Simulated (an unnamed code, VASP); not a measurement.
# LuCrO4: VASP beside the unnamed code, part 2 of 3

Aim: how closely do two programs agree when they are given the same cell, functional and k mesh?

VASP 6.6.1 and the unnamed code.

So far: Starting point; VASP: single point, PBEsol.

In doubt: warnings of the run leave room for a lower electronic state (step 3), so energies may not be the lowest and differences between runs may mislead.

## Step 3: unnamed code: single point, PBEsol

Level of this step: the unnamed code beside VASP: Kohn-Sham DFT, plane waves, PBEsol (unnamed code).

The unnamed code runs on its default PAW (the set named soft_2) files.

The same cell, functional, mesh and smearing now go to the unnamed code, which takes its cutoff from its data sets.

input.yaml reads:

```yaml
crystal:
  lattice:
    - [-3.5093, 3.5093, 3.095]
    - [3.5093, -3.5093, 3.095]
    - [3.5093, 3.5093, -3.095]
  atoms:
    - { symbol: Lu, position: [0.75, 0.25, 0.5] }
    - { symbol: Lu, position: [0.0, 0.0, 0.0] }
    - { symbol: Cr, position: [0.25, 0.75, 0.5], spin: 3.0 }
    - { symbol: Cr, position: [0.5, 0.5, 0.0], spin: -3.0 }
    - { symbol: O, position: [0.669, 0.849, 0.18] }
    - { symbol: O, position: [0.599, 0.919, 0.68] }
    - { symbol: O, position: [0.669, 0.489, 0.82] }
    - { symbol: O, position: [0.239, 0.919, 0.32] }
    - { symbol: O, position: [0.081, 0.761, 0.68] }
    - { symbol: O, position: [0.151, 0.331, 0.82] }
    - { symbol: O, position: [0.081, 0.401, 0.32] }
    - { symbol: O, position: [0.511, 0.331, 0.18] }
hamiltonian:
  xc: pbesol
  pseudopotentials: { kind: paw }
magnetization:
  spin_polarized: true
kpoints:
  mp_grid: { grid: [4, 4, 4] }
scf:
  occupations: { method: gaussian, width: 0.05 }
  n_extra_bands: 12
output:
  forces: true
  stress: true
  eigenvalues: true
```

Run with:

```console
$ dft run input.yaml --threads 4 --pin off --max-ram 9216MiB --backend cpu --events-out ev --progress --plain --runs-dir out
```

Numbers of over 12 decimals in the logs are rounded to 6 here.

The program printed:

```text
scf.n_extra_bands = 12 over 63 filled bands (N_el = 126.0): the run solves 75 bands
Engine: dft, aarch64-unknown-linux-gnu
Pseudopotentials: kind: paw
Pseudopotential: Lu, paw, valence charge 25, recommended cutoff 420 eV (normal), Lu.paw
Pseudopotential: Cr, paw, valence charge 14, recommended cutoff 420 eV (normal), Cr.paw
Pseudopotential: O, paw, valence charge 6, recommended cutoff 420 eV (normal), O.paw
Functional definition: PBEsol
  exchange = pbesol_x
  correlation = pbesol_c
Crystal: 12 atoms, lattice volume = 152.462 Å³
Basis set: ecut = 420 eV, 3015 PW (Γ), exchange–correlation on 80×80×80 points (8 copies of the dense FFT grid, shifted against one another)
Bands: 75, of which v1, the nominal top of the filled ones, is band 63 counted from 1 (62 counted from 0)
Symmetry: 8 space group operations
Space group: I-4m2 (ITA 119), of the structure as read, at distance tolerance 5.3e-5 Å
Magnetic group: BNS 141.558 (UNI 1218), of the structure as read, at distance tolerance 5.3e-5 Å
k-points: 13 of 64 (time reversal used)
Non-local potential: Lu, projectors of the file, l = 0: 3, l = 1: 2, l = 2: 2, l = 3: 3
Non-local potential: Cr, projectors of the file, l = 0: 3, l = 1: 2, l = 2: 3, l = 3: 1
Non-local potential: O, projectors of the file, l = 0: 2, l = 1: 2, l = 2: 1
PAW form: soft (Blöchl's): semilocal exchange-correlation on the pseudo side does not see the compensation charge
PAW frozen core: Lu, regenerated for the run's functional, and the local potential with it (the file was generated under x = pbe(κ = 0.804, μ = 0.219515), c = pbe(β = 0.066725))
PAW frozen core: Cr, regenerated for the run's functional, and the local potential with it (the file was generated under x = pbe(κ = 0.804, μ = 0.219515), c = pbe(β = 0.066725))
PAW frozen core: O, regenerated for the run's functional, and the local potential with it (the file was generated under x = pbe(κ = 0.804, μ = 0.219515), c = pbe(β = 0.066725))
PAW one-centre angular grid: Lu, 590 points (default); XC on 64 Gauss nodes
PAW one-centre angular grid: Cr, 590 points (default); XC on 64 Gauss nodes
PAW one-centre angular grid: O, 110 points (default); XC on 64 Gauss nodes
Initial density: superposition of atomic densities (chi_scale 0.1, normalization cell, long waves kept (reshape's long-wave potential 0.02 eV rms))
Starting moments: Σ|m| = 6 μB on 2 of 12 sites
Starting magnetic order: antiferromagnet; an inversion exchanges its spin sublattices: spin-degenerate at every k-point
Initial wavefunctions: pseudopotential atomic-orbital guess
Functional: x = pbesol(κ = 0.804, μ = 0.123457), c = pbesol(β = 0.046)
SCF iter   1: F=—  HF=-40433.810883 eV  |F-HF|=—  |Δ(HF+E_count)|=         —  Δρ=9.75e-2 (↑9.75e-2 ↓9.75e-2)  dr2=4.97e1  dr2_m=5.78e0  M=0.000 μB ∫|m|=2.316 μB  β_m=0.30  ethr=3.10e-3  ⟨swp⟩=5.9  Hψ=8036  notcnv=0  defer=2
Mixer restart at iter 1: flushing history
preconditioner: auto → Kerker (q_TF=auto, 2.643 Å⁻¹)  [metal: Δε(μ)=0.032 eV  Ē_g=12.105 eV  σ=0.050 eV  W_gap=0.33  n_scr=46 (ndim 8)  ℏωp=29.2 eV  f_vac=0.025  D(μ)=14.16/eV (n_scr^D=176)]
spin=Collinear: Kerker preconditioning applied to the charge; magnetization (m = ρ↑ − ρ↓) channel mixes plain (no charge-response kernel on spin).
SCF iter   2: F=—  HF=-40423.422167 eV  |F-HF|=—  |Δ(HF+E_count)|=    1.04e1  Δρ=5.63e-2 (↑5.63e-2 ↓5.63e-2)  dr2=1.40e1  dr2_m=2.63e0  M=0.000 μB ∫|m|=1.916 μB  β_m=0.44  ethr=3.10e-3  ⟨swp⟩=4.8  Hψ=4426  notcnv=0  defer=136
SCF iter   3: F=—  HF=-40418.813306 eV  |F-HF|=—  |Δ(HF+E_count)|=    4.61e0  Δρ=2.24e-2 (↑2.24e-2 ↓2.24e-2)  dr2=3.20e0  dr2_m=3.08e-1  M=0.000 μB ∫|m|=1.909 μB  β_m=0.52  ethr=3.10e-3  ⟨swp⟩=5.3  Hψ=3859  notcnv=0  defer=108
SCF iter   4: F=—  HF=-40418.520240 eV  |F-HF|=—  |Δ(HF+E_count)|=   2.93e-1  Δρ=8.30e-3 (↑8.30e-3 ↓8.30e-3)  dr2=5.89e-1  dr2_m=9.49e-3  M=-0.000 μB ∫|m|=1.848 μB  β_m=0.55  ethr=2.54e-3  ⟨swp⟩=4.6  Hψ=5009  notcnv=0  defer=86
SCF iter   5: F=—  HF=-40418.556642 eV  |F-HF|=—  |Δ(HF+E_count)|=   3.64e-2  Δρ=5.41e-3 (↑5.41e-3 ↓5.41e-3)  dr2=3.03e-1  dr2_m=9.81e-4  M=0.000 μB ∫|m|=1.815 μB  β_m=0.71  ethr=4.67e-4  ⟨swp⟩=4.0  Hψ=4206  notcnv=0  defer=76
SCF iter   6: F=—  HF=-40418.516009 eV  |F-HF|=—  |Δ(HF+E_count)|=   4.06e-2  Δρ=3.42e-3 (↑3.42e-3 ↓3.41e-3)  dr2=5.48e-2  dr2_m=2.17e-4  M=-0.000 μB ∫|m|=1.782 μB  β_m=0.79  ethr=2.41e-4  ⟨swp⟩=4.8  Hψ=4224  notcnv=0  defer=76
SCF iter   7: F=—  HF=-40418.541160 eV  |F-HF|=—  |Δ(HF+E_count)|=   2.52e-2  Δρ=1.54e-3 (↑1.53e-3 ↓1.54e-3)  dr2=1.81e-2  dr2_m=1.41e-4  M=0.000 μB ∫|m|=1.783 μB  β_m=0.89  ethr=4.35e-5  ⟨swp⟩=3.0  Hψ=5346  notcnv=0  defer=76
SCF iter   8: F=—  HF=-40418.545261 eV  |F-HF|=—  |Δ(HF+E_count)|=   4.10e-3  Δρ=8.17e-4 (↑8.17e-4 ↓7.83e-4)  dr2=4.74e-3  dr2_m=9.96e-5  M=-0.002 μB ∫|m|=1.786 μB  β_m=0.95  ethr=1.44e-5  ⟨swp⟩=2.0  Hψ=3807  notcnv=0  defer=76
SCF iter   9: F=—  HF=-40418.546104 eV  |F-HF|=—  |Δ(HF+E_count)|=   8.43e-4  Δρ=3.31e-4 (↑2.81e-4 ↓3.31e-4)  dr2=3.37e-4  dr2_m=6.00e-5  M=0.004 μB ∫|m|=1.785 μB  β_m=0.88  ethr=3.77e-6  ⟨swp⟩=2.0  Hψ=3306  notcnv=0  defer=76
SCF iter  10: F=—  HF=-40418.546217 eV  |F-HF|=—  |Δ(HF+E_count)|=   1.13e-4  Δρ=3.03e-4 (↑2.43e-4 ↓3.03e-4)  dr2=2.05e-4  dr2_m=6.02e-5  M=-0.008 μB ∫|m|=1.788 μB  β_m=0.72  ethr=2.68e-7  ⟨swp⟩=3.3  Hψ=4742  notcnv=0  defer=76
SCF iter  11: F=—  HF=-40418.546191 eV  |F-HF|=—  |Δ(HF+E_count)|=   2.67e-5  Δρ=8.61e-5 (↑8.61e-5 ↓7.77e-5)  dr2=1.94e-5  dr2_m=4.64e-6  M=0.002 μB ∫|m|=1.788 μB  β_m=0.78  ethr=1.63e-7  ⟨swp⟩=2.0  Hψ=3434  notcnv=0  defer=76
SCF iter  12: F=—  HF=-40418.546353 eV  |F-HF|=—  |Δ(HF+E_count)|=   1.62e-4  Δρ=4.28e-5 (↑4.28e-5 ↓2.81e-5)  dr2=5.33e-6  dr2_m=2.24e-7  M=0.000 μB ∫|m|=1.788 μB  β_m=0.81  ethr=1.54e-8  ⟨swp⟩=2.1  Hψ=3557  notcnv=0  defer=76
SCF iter  13: F=—  HF=-40418.546356 eV  |F-HF|=—  |Δ(HF+E_count)|=   3.13e-6  Δρ=1.03e-5 (↑9.92e-6 ↓1.03e-5)  dr2=5.01e-7  dr2_m=3.17e-8  M=0.000 μB ∫|m|=1.788 μB  β_m=0.87  ethr=4.23e-9  ⟨swp⟩=2.0  Hψ=3551  notcnv=0  defer=76
SCF iter  14: F=—  HF=-40418.546356 eV  |F-HF|=—  |Δ(HF+E_count)|=   6.52e-7  Δρ=1.22e-5 (↑8.23e-6 ↓1.22e-5)  dr2=4.05e-7  dr2_m=5.69e-8  M=-0.000 μB ∫|m|=1.788 μB  β_m=0.87  ethr=3.98e-10  ⟨swp⟩=3.1  Hψ=4803  notcnv=0  defer=76
SCF iter  15: F=—  HF=-40418.546356 eV  |F-HF|=—  |Δ(HF+E_count)|=   1.98e-8  Δρ=4.54e-6 (↑4.54e-6 ↓3.30e-6)  dr2=8.82e-8  dr2_m=2.09e-9  M=0.000 μB ∫|m|=1.788 μB  β_m=0.75  ethr=3.21e-10  ⟨swp⟩=3.0  Hψ=3795  notcnv=0  defer=76
SCF iter  16: F=—  HF=-40418.546356 eV  |F-HF|=—  |Δ(HF+E_count)|=   3.28e-8  Δρ=2.13e-6 (↑1.76e-6 ↓2.13e-6)  dr2=2.18e-8  dr2_m=1.08e-10  M=0.000 μB ∫|m|=1.788 μB  β_m=0.88  ethr=7.00e-11  ⟨swp⟩=3.0  Hψ=4063  notcnv=0  defer=76
SCF iter  17: F=-40418.546356 eV  HF=-40418.546356 eV  |F-HF|=1.27e-8  |Δ(HF+E_count)|=   1.09e-8  Δρ=1.55e-6 (↑1.38e-6 ↓1.55e-6)  dr2=1.26e-8  dr2_m=8.43e-10  M=0.000 μB ∫|m|=1.788 μB  ethr=1.73e-11  ⟨swp⟩=15.0  Hψ=11488  notcnv=0
SCF 1 converged in 17 iterations: F = -40418.546356 eV  dr2 = 1.26e-8
  greatest PAW one-centre occupation: 1.000 electrons in one spin orbital (limit 2), on the Cr atom at site 2 (counted from 0), in its partial waves of l = 0
WARN: an SCF from ferromagnetic starting moments (0.00, 0.00, -3.00, -3.00, 0.00, 0.00, 0.00, 0.00, 0.00, 0.00, 0.00, 0.00 Bohr magnetons, atom by atom) was not made, by what the run has read of turns of its moments that order reads lower: the deck asks for what bars it, or types moments that do (magnetization.spin_polarized, in the input reference, names some of the keys), or the run goes by scf.lower_state_search: light, the default, which as a rule tries one only behind a close that has lost an order of both signs, or on which an open d or half-filled 4f shell of a PAW file has lost a moment that was set nearer to Hund's than to what is left; [rest of the remark cut]
SCF converged after 17 iterations
Magnetization: 0.0000 μB (63.0000 up, 63.0000 down)
Absolute magnetization: 1.7991 μB (∫|ρ↑−ρ↓|, with the PAW one-centre terms)
Spin contamination: 0.7458 ħ² per cell (⟨S²⟩ above its minimum at these occupations)
Per-site moments (μB) at R_I (Å): [(-0.00170905, 0.949260), (0.00170997, 0.949260), (0.573180, 0.676600), (-0.573155, 0.676600), (-0.00896668, 0.676600), (0.00896931, 0.676600), (-0.00896668, 0.676600), (0.00896931, 0.676600), (0.00896931, 0.676600), (-0.00896668, 0.676600), (0.00896931, 0.676600), (-0.00896668, 0.676600)]
Free energy (F): -40418.546356 eV
Harris-Foulkes:  -40418.546356 eV  (|F-HF|=1.27e-8)
Internal energy: -40418.538099 eV  (E = F + TS)
E sigma→0 (E₀):  -40418.542228 eV
Entropy (-TS):   -0.008257 eV (-0.688 meV/atom)
Fermi energy:    10.767080 eV
--- Per-component energies (eV) ---
  E_band       = -736.554712
  E_kinetic    = 2916.845079
  E_local      = -21128.638738  (includes V_loc(G=0)·N_el)
  E_nonlocal   = 1712.583443
  E_hartree    = 8716.755518
  E_xc         = -1290.445166
  E_vxc        = -1614.548976  (∫ρ·V_xc dr)
  E_paw        = -18060.551512  (= ΣΔE_a)
  E_vpaw       = -56.329080  (= ΣTr[D̂ρ^β])
  E_aug_tail   = 0.020746  (compensation charges beyond the density's cutoff)
  E_ewald      = -13288.094107
  E_core_change = 2.986638  (= ΣΔE_core)
  E_smearing   = -0.008257  (= −TS)
  E_closure    = -0.000000  (closes the sum)
  Σ components = -40418.546356   (vs F -40418.546356, Δ=0.00e0)
--- Forces (eV/Å), atoms counted from 1 ---
  atom   1  Lu    -0.00000000    -0.00000000     0.00000000
  atom   2  Lu     0.00000000    -0.00000000     0.00000000
  atom   3  Cr     0.00000000    -0.00000000    -0.00000000
  atom   4  Cr    -0.00000000    -0.00000000     0.00000000
  atom   5  O      2.10336622    -0.00000000     1.73909698
  atom   6  O      0.00000000     2.10341449     1.73914203
  atom   7  O     -2.10336622     0.00000000     1.73909698
  atom   8  O      0.00000000    -2.10341449     1.73914203
  atom   9  O      2.10341449     0.00000000    -1.73914203
  atom  10  O     -0.00000000    -2.10336622    -1.73909698
  atom  11  O     -2.10341449     0.00000000    -1.73914203
  atom  12  O     -0.00000000     2.10336622    -1.73909698
  max |Σ_I F_I| component: 1.33e-15 eV/Å
--- Stress (GPa, compression-positive) ---
        4.685587       0.000000       0.000000
        0.000000       4.685587      -0.000000
        0.000000       0.000000       5.455806
  P = ⅓ Tr σ = 4.9423 GPa (49.423 kbar)
--- Band table (eV; the first three rows and the last of 26) ---
  k-point 0 ↑: bands = [... 59 lower, 7.4330, 7.4330, 7.6984, 10.1494, 10.6102, 11.4458, 11.7077, 11.8180, ... 8 higher]
  k-point 1 ↑: bands = [... 59 lower, 7.3163, 7.3987, 7.5939, 10.4245, 10.6242, 11.4933, 11.7340, 11.8241, ... 8 higher]
  k-point 2 ↑: bands = [... 59 lower, 7.0715, 7.4243, 7.4243, 10.5879, 10.8954, 11.3656, 11.6850, 12.1067, ... 8 higher]
  k-point 12 ↓: bands = [... 59 lower, 7.1240, 7.2150, 7.2150, 10.6029, 11.0893, 11.6493, 11.6800, 12.1113, ... 8 higher]
```

Wall time 33 s (4 threads of Arm Neoverse N1, shared host); peak memory 0.69 GiB.

Reading the cycles: dr2 is the Hartree energy of the density residual (eV), the measure of convergence; HF is the Harris–Foulkes estimate of the energy, which meets the free energy F at convergence.

The run ends at a pressure of 4.94 GPa, with forces up to 2.7 eV/Å.

## Step 4: Side by side

Known differences besides the PAW data sets themselves: the data sets hold 126 valence electrons in the unnamed code (default PAW (the set named soft_2) files) and 110 in VASP; the cutoff is 420 eV in the unnamed code and 480 eV in VASP (PREC = Normal); the unnamed code makes its cores anew for this functional, VASP keeps those of its PBE data sets; site moments are counted in spheres of each program's own size. Total energies have different zeros and are not compared.

Compared:

```tsv
quantity	unnamed code	VASP	difference
pressure (GPa)	4.94	8.12	-3.18
moment on Cr4 (μB)	-0.57	-0.72	+0.14
moment on Cr3 (μB)	0.57	0.72	-0.14
```

Forces on 10 of the 12 atoms, picked by the larger force of the two programs (eV/Å; atoms numbered as in POSCAR):

```tsv
atom	unnamed code x, y, z	VASP x, y, z
Cr3	0.000, 0.000, 0.000	0.000, 0.000, 0.000
Cr4	0.000, 0.000, 0.000	0.000, 0.000, 0.000
O5	2.103, 0.000, 1.739	2.648, 0.000, 2.167
O6	0.000, 2.103, 1.739	0.000, 2.648, 2.167
O7	-2.103, 0.000, 1.739	-2.648, 0.000, 2.167
O8	0.000, -2.103, 1.739	0.000, -2.648, 2.167
O9	2.103, 0.000, -1.739	2.648, 0.000, -2.167
O10	0.000, -2.103, -1.739	0.000, -2.648, -2.167
O11	-2.103, 0.000, -1.739	-2.648, 0.000, -2.167
O12	0.000, 2.103, -1.739	0.000, 2.648, -2.167
```

The forces differ by 327 meV/Å r.m.s., which is 20.2 % of the r.m.s. force of 1.61 eV/Å (both taken over all components). The unnamed code's pressure holds a Pulay correction of 0.71 GPa; VASP's holds none.

## Step 5: Looking for the cause

The difference is large enough to ask for its cause, so further runs change the set-up of one program at a time, as the table lists.

```tsv
run	r.m.s. force difference (% of the r.m.s. force)
as above	20
cores kept as stored, as VASP does, whose cores stay as stored	20
The unnamed code's larger PAW set (cutoff 1070 eV)	20
norm-conserving potentials (cutoff 1361 eV)	20
```

Wall times of the further runs, in the table's order: the unnamed code 34 s, the unnamed code 96 s and the unnamed code 99 s, on 4 threads of Arm Neoverse N1, shared host.

## Step 6: VASP: single point, PBEsol, DFT+U

A single point gives forces, pressure and levels at one fixed geometry, so differences don't come from the geometry; what else differs is listed under the comparison.

INCAR reads:

```
SYSTEM = LuCrO4
PREC = Normal
ENCUT = 480
EDIFF = 1E-06
NELM = 150
ISMEAR = 0
SIGMA = 0.05
LREAL = .FALSE.
ALGO = Normal
GGA = PS
NBANDS = 66
ISPIN = 2
MAGMOM = 0 0 3 3 0 0 0 0 0 0 0 0
LDAU = .TRUE.
LDAUTYPE = 2
LDAUL = -1 2 -1
LDAUU = 0 1 0
LDAUJ = 0 0 0
LDAUPRINT = 1
LASPH = .TRUE.
LMAXMIX = 4
LORBIT = 11
LWAVE = .FALSE.
LCHARG = .FALSE.
KPAR = 2
AMIX = 0.2
BMIX = 1E-04
AMIX_MAG = 0.8
BMIX_MAG = 1E-04
NEDOS = 1200
```

POSCAR reads:

```
LuCrO4
1.0
   -3.5093000000      3.5093000000      3.0950000000
    3.5093000000     -3.5093000000      3.0950000000
    3.5093000000      3.5093000000     -3.0950000000
Lu Cr O
2 2 8
Direct
    0.7500000000      0.2500000000      0.5000000000
    0.0000000000      0.0000000000      0.0000000000
    0.2500000000      0.7500000000      0.5000000000
    0.5000000000      0.5000000000      0.0000000000
    0.6690000000      0.8490000000      0.1800000000
    0.5990000000      0.9190000000      0.6800000000
    0.6690000000      0.4890000000      0.8200000000
    0.2390000000      0.9190000000      0.3200000000
    0.0810000000      0.7610000000      0.6800000000
    0.1510000000      0.3310000000      0.8200000000
    0.0810000000      0.4010000000      0.3200000000
    0.5110000000      0.3310000000      0.1800000000
```

KPOINTS reads:

```
Automatic mesh
0
Gamma
4 4 4
0 0 0
```

Potentials, in the order of the species: Lu, Cr and O (PBE family, release 64).

Run with:

```console
$ mpirun -np 2 vasp_std
```

The program printed:

```text
[banner, memory and clock lines left out]
running    2 mpi-ranks, on    1 nodes
[...]
[... a notice as in an earlier step ...]

 LDA part: xc-table for (Slater+PW92), standard interpolation
 POSCAR, INCAR and KPOINTS ok, starting setup
[...]
entering main loop
       N       E                     dE             d eps       ncg     rms          rms(c)
DAV:   1     0.139572555653E+04    0.13957E+04   -0.42085E+04  5372   0.468E+03
DAV:   2     0.276531440644E+03   -0.11192E+04   -0.10387E+04  4256   0.886E+02
DAV:   3    -0.706122211227E+02   -0.34714E+03   -0.32664E+03  3946   0.292E+02
DAV:   4    -0.118279347853E+03   -0.47667E+02   -0.46879E+02  4460   0.109E+02
[...]
DAV:  19    -0.995836661874E+02    0.27735E-05   -0.26733E-05  4040   0.453E-02    0.155E-02
DAV:  20    -0.995836647100E+02    0.14773E-05   -0.55929E-06  3840   0.332E-02    0.545E-03
DAV:  21    -0.995836642616E+02    0.44844E-06   -0.39870E-06  2992   0.485E-02
   1 F= -.99583664E+02 E0= -.99578982E+02  d E =-.936445E-02  mag=     2.0001
```

Hardware: 2 MPI ranks of AMD EPYC 7R43 (Zen 3), shared host.

(Continued in part 3 of 3.)

[Lines on the potential files, build, host, timing and source positions are cut from VASP's logs without a mark.]

[Logs are printed without paths, hosts, clocks, repeated set-up lines and the standing remarks that a program may print on its own settings, such as how far it seeks lower states.]

[Hosts, paths, dates, database ids (printed as entryN), source tags and the programs' standing remarks are cut or masked in the printed files.]
